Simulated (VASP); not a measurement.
# BaAl2Si2 (I4/mmm) in VASP: single point with PBEsol

Aim: the single point of BaAl2Si2 with PBEsol.

All numbers are computed with VASP 6.6.1; they aren't measurements. Logs are shortened: lines on timing, memory, paths and dates and some standing lists are left out, and cuts for length are marked.

## (1) The cell of the first run

It takes space group I4/mmm (No. 139, tetragonal). Conventional cell: a = 4.137 Å, b = 4.137 Å, c = 13.579 Å, α = 90.00°, β = 90.00°, γ = 90.00°. Within 4.6 Å of Ba (site symmetry 4/mmm) lie 8 Si at 3.50 Å and 8 Al at 3.98 Å and 4 Ba at 4.14 Å. Within 3.4 Å of Al (site symmetry -4m2) lie 4 Si at 2.54 Å and 4 Al at 2.93 Å. Si (site symmetry 4mm) has 4 Al at 2.54 Å and 4 Ba at 3.50 Å within 3.5 Å.

## (2) Single point, PBEsol

INCAR

```
PREC = Accurate
ENCUT = 520
EDIFF = 1E-7
ISMEAR = -1
SIGMA = 0.05
LREAL = F
LASPH = T
NELM = 80
ALGO = Normal
ISIF = 2
LWAVE = F
LCHARG = T
GGA = PS
LELF = T
LVHAR = T
NBANDS = 20
```

KPOINTS

```
Automatic mesh
0
Gamma
  7 7 7
```

POSCAR

```
BaAl2Si2
1.0
   -2.0683970000      2.0683970000      6.7893660000
    2.0683970000     -2.0683970000      6.7893660000
    2.0683970000      2.0683970000     -6.7893660000
Ba Al Si
1 2 2
Direct
    0.0000000000      0.0000000000      0.0000000000
    0.2500000000      0.7500000000      0.5000000000
    0.7500000000      0.2500000000      0.5000000000
    0.3585210000      0.3585210000      0.0000000000
    0.6414790000      0.6414790000      0.0000000000
```

Potentials or basis: VASP PAW PBE potentials, release 64 (Ba_sv, Al, Si).

Launch:

```
$ cat potpaw_PBE.64/Ba_sv/POTCAR potpaw_PBE.64/Al/POTCAR potpaw_PBE.64/Si/POTCAR > POTCAR
$ mpirun -np 1 vasp_std > vasp.out
```

OUTCAR:

```text
PREC = Accurate
   ENCUT = 520
   EDIFF = 1E-7
   ISMEAR = -1
   LREAL = F
   LASPH = T
   NELM = 80
   ISIF = 2
   GGA = PS

 ion  position               nearest neighbor table
   1  0.000  0.000  0.000-   4 3.50   5 3.50   5 3.50   5 3.50   5 3.50   4 3.50   4 3.50   4 3.50
                             2 3.98   3 3.98   3 3.98   2 3.98   3 3.98   2 3.98   2 3.98   3 3.98
   2  0.250  0.750  0.500-   5 2.54   4 2.54   4 2.54   5 2.54   3 2.93   3 2.93   3 2.93   3 2.93
                             1 3.98   1 3.98   1 3.98   1 3.98
   3  0.750  0.250  0.500-   5 2.54   4 2.54   4 2.54   5 2.54   2 2.93   2 2.93   2 2.93   2 2.93
                             1 3.98   1 3.98   1 3.98   1 3.98
   4  0.359  0.359  0.000-   2 2.54   3 2.54   2 2.54   3 2.54   1 3.50   1 3.50   1 3.50   1 3.50

   5  0.641  0.641  0.000-   2 2.54   3 2.54   2 2.54   3 2.54   1 3.50   1 3.50   1 3.50   1 3.50

  LATTYP: Found a body centered tetragonal cell.
 ALAT       =     4.1367940000
 C/A-ratio  =     3.2824288567

  Lattice vectors:

 A1 = (  -2.0683970000,   2.0683970000,   6.7893660000)
 A2 = (   2.0683970000,  -2.0683970000,   6.7893660000)
 A3 = (   2.0683970000,   2.0683970000,  -6.7893660000)

Analysis of symmetry for initial positions (statically):
=====================================================================
 Subroutine PRICEL returns:
 Original cell was already a primitive cell.

 Routine SETGRP: Setting up the symmetry group for a
 body centered tetragonal supercell.

 Subroutine GETGRP returns: Found 16 space group operations
 (whereof 16 operations were pure point group operations)
 out of a pool of 16 trial point group operations.

The static configuration has the point symmetry D_4h.

Analysis of symmetry for dynamics (positions and initial velocities):
=====================================================================
 Subroutine PRICEL returns:
 Original cell was already a primitive cell.

 Routine SETGRP: Setting up the symmetry group for a
 body centered tetragonal supercell.

 Subroutine GETGRP returns: Found 16 space group operations
 (whereof 16 operations were pure point group operations)
 out of a pool of 16 trial point group operations.

The dynamic configuration has the point symmetry D_4h.

 Subroutine INISYM returns: Found 16 space group operations
 (whereof 16 operations are pure point group operations),
 and found     1 'primitive' translations

----------------------------------------------------------------------------------------

                                     Primitive cell

[... 94 lines left out ...]
   ENCUT  =  520.0 eV  38.22 Ry    6.18 a.u.  13.75 13.75 13.75*2*pi/ulx,y,z
   NELM   =     80;   NELMIN=  2; NELMDL= -5     # of ELM steps
   EDIFF  = 0.1E-06   stopping-criterion for ELM
   LREAL  =      F    real-space projection
   EDIFFG = 0.1E-05   stopping-criterion for IOM
   NSW    =      0    number of steps for IOM
   IBRION =     -1    ionic relax: 0-MD 1-quasi-New 2-CG
   NFREE  =      0    steps in history (QN), initial steepest desc. (CG)
   ISIF   =      2    stress and relaxation
   ISYM   =      2    0-nonsym 1-usesym 2-fastsym
   POTIM  = 0.5000    time-step for ionic-motion
   TEBEG  =    0.0;   TEEND  =   0.0 temperature during run
   PSTRESS=    0.0 pullay stress
   NELECT =      24.0000    total number of electrons
   NUPDOWN=      -1.0000    fix difference up-down
   EMIN   =  10.00;   EMAX   =-10.00  energy-range for DOS
   EFERMI =   0.00;   METHOD = LEGACY
   ISMEAR =    -1;   SIGMA  =   0.05  broadening in eV -4-tet -1-fermi 0-gaus
   EFERMI_NEDOS =   21; number of points for ismear=-14 and -15
   IALGO  =     38    algorithm
   IMIX   =      4    mixing-type and parameters
     AMIX     =   0.40;   BMIX     =  1.00
     AMIX_MAG =   1.60;   BMIX_MAG =  1.00
  volume/ion in A,a.u.               =      23.24       156.81
  Fermi-wavevector in a.u.,A,eV,Ry     =   0.967742  1.828767 12.742190  0.936525
  Thomas-Fermi vector in A             =   2.097653
   LORBIT       =      0    0 simple, 1 ext, 2 COOP (PROOUT), +10 PAW based schemes
   GGA     = PS    functional components
   LHFCALC =     F    Hartree Fock is set to
   AEXX    =    0.0000 exact exchange contribution
   IVDW    =     0    specifies the selected vdW correction
   LEPSILON=     F    determine dielectric tensor
   LRPA    =     F    only Hartree local field effects (RPA)
 non-spin polarized calculation
  energy-cutoff  :      520.00
  volume of cell :      116.19
 maximum number of plane-waves:      3145
   NGX = 27   NGY = 27   NGZ = 27

 number of electron      24.0000000 magnetization

 Free energy of the ion-electron system (eV)
  ---------------------------------------------------
  ext. energy  EPLUGINS =         0.00000000
  ---------------------------------------------------
  free energy    TOTEN  =       -23.31347628 eV

  energy without entropy =      -23.30204929  energy(sigma->0) =      -23.30776278

 E-fermi :   5.2718     XC(G=0):  -9.5212

 val. band max:        5.2339277674   @ k =   0.1429   0.0000   0.0000
 cond. band min:       5.2751174585   @ k =  -0.2857   0.1429   0.0000
 fundamental gap:      0.0411896911
 Fermi energy:         5.2718157715

 k-point     1 :       0.0000    0.0000    0.0000
  band No.  band energies     occupation
      1     -22.8662      2.00000
      2      -8.2198      2.00000
      3      -7.8602      2.00000
      4      -7.8602      2.00000
      5      -5.3202      2.00000
      6      -2.0738      2.00000
[... 541 lines left out ...]
     19      10.0359      0.00000
     20      10.5708      0.00000

 [... further k-points ...]
[... 5 lines left out ...]
  --------------------------------------------------------------------------------------
  -------------------------------------------------------------------------------------
  Total       -0.5352506     -0.5352506     -1.3738445      0.0000000      0.0000000      0.0000000
  in kB       -7.3809234     -7.3809234    -18.9448485      0.0000000      0.0000000      0.0000000
  external PRESSURE =     -11.2355651 kB  Pullay stress =       0.0000000 kB

 VOLUME and BASIS-vectors are now :
 -----------------------------------------------------------------------------
  energy-cutoff  :      520.00
  volume of cell :      116.19
      direct lattice vectors                 reciprocal lattice vectors
    -2.068397000  2.068397000  6.789366000     0.000000000  0.241733091  0.073644579
     2.068397000 -2.068397000  6.789366000     0.241733091  0.000000000  0.073644579
     2.068397000  2.068397000 -6.789366000     0.241733091  0.241733091  0.000000000

 POSITION                                       TOTAL-FORCE (eV/Angst)
 -----------------------------------------------------------------------------------
      0.00000      0.00000      0.00000         0.000000      0.000000     -0.000000
      2.06840      0.00000      3.39468         0.000000      0.000000     -0.000000
      0.00000      2.06840      3.39468         0.000000      0.000000     -0.000000
      0.00000      0.00000      4.86826        -0.000000     -0.000000      0.254448
      0.00000      0.00000      8.71047        -0.000000     -0.000000     -0.254448
 -----------------------------------------------------------------------------------
    total drift:                                0.000000     -0.000000     -0.000000

  FREE ENERGIE OF THE ION-ELECTRON SYSTEM (eV)
  ---------------------------------------------------
  free  energy   TOTEN  =       -23.3134762753 eV

  energy  without entropy=      -23.3020492911  energy(sigma->0) =      -23.30776278
```

Run time: 10 min. Hardware: 1 thread of AMD EPYC 7R13, shared host; peak memory 0.41 GiB.

What came out:

* Free energy: -23.3135 eV
* Pressure: -1.1 GPa
* Largest force: 0.254 eV/Å
* Band gap on the k mesh: zero (bands 12 and 13 overlap by 0.45 eV)

Forces on the atoms (eV/Å):
```
Ba   0.000  0.000  0.000
Al   0.000  0.000  0.000
Al   0.000  0.000  0.000
Si   0.000  0.000  0.254
Si   0.000  0.000 -0.254
```

Levels at points of the mesh, in eV from the Fermi level:
```csv
k point,band 9,band 10,band 11,band 12,band 13,band 14,band 15,band 16
"(0.00, 0.00, 0.00)",-2.75,-0.59,-0.31,0.08,0.11,0.11,1.80,2.21
```

Caveat: the PAW data sets were made with another functional, which shifts forces and pressure a little; spin-orbit coupling is left out, which moves the levels of the heavy elements.
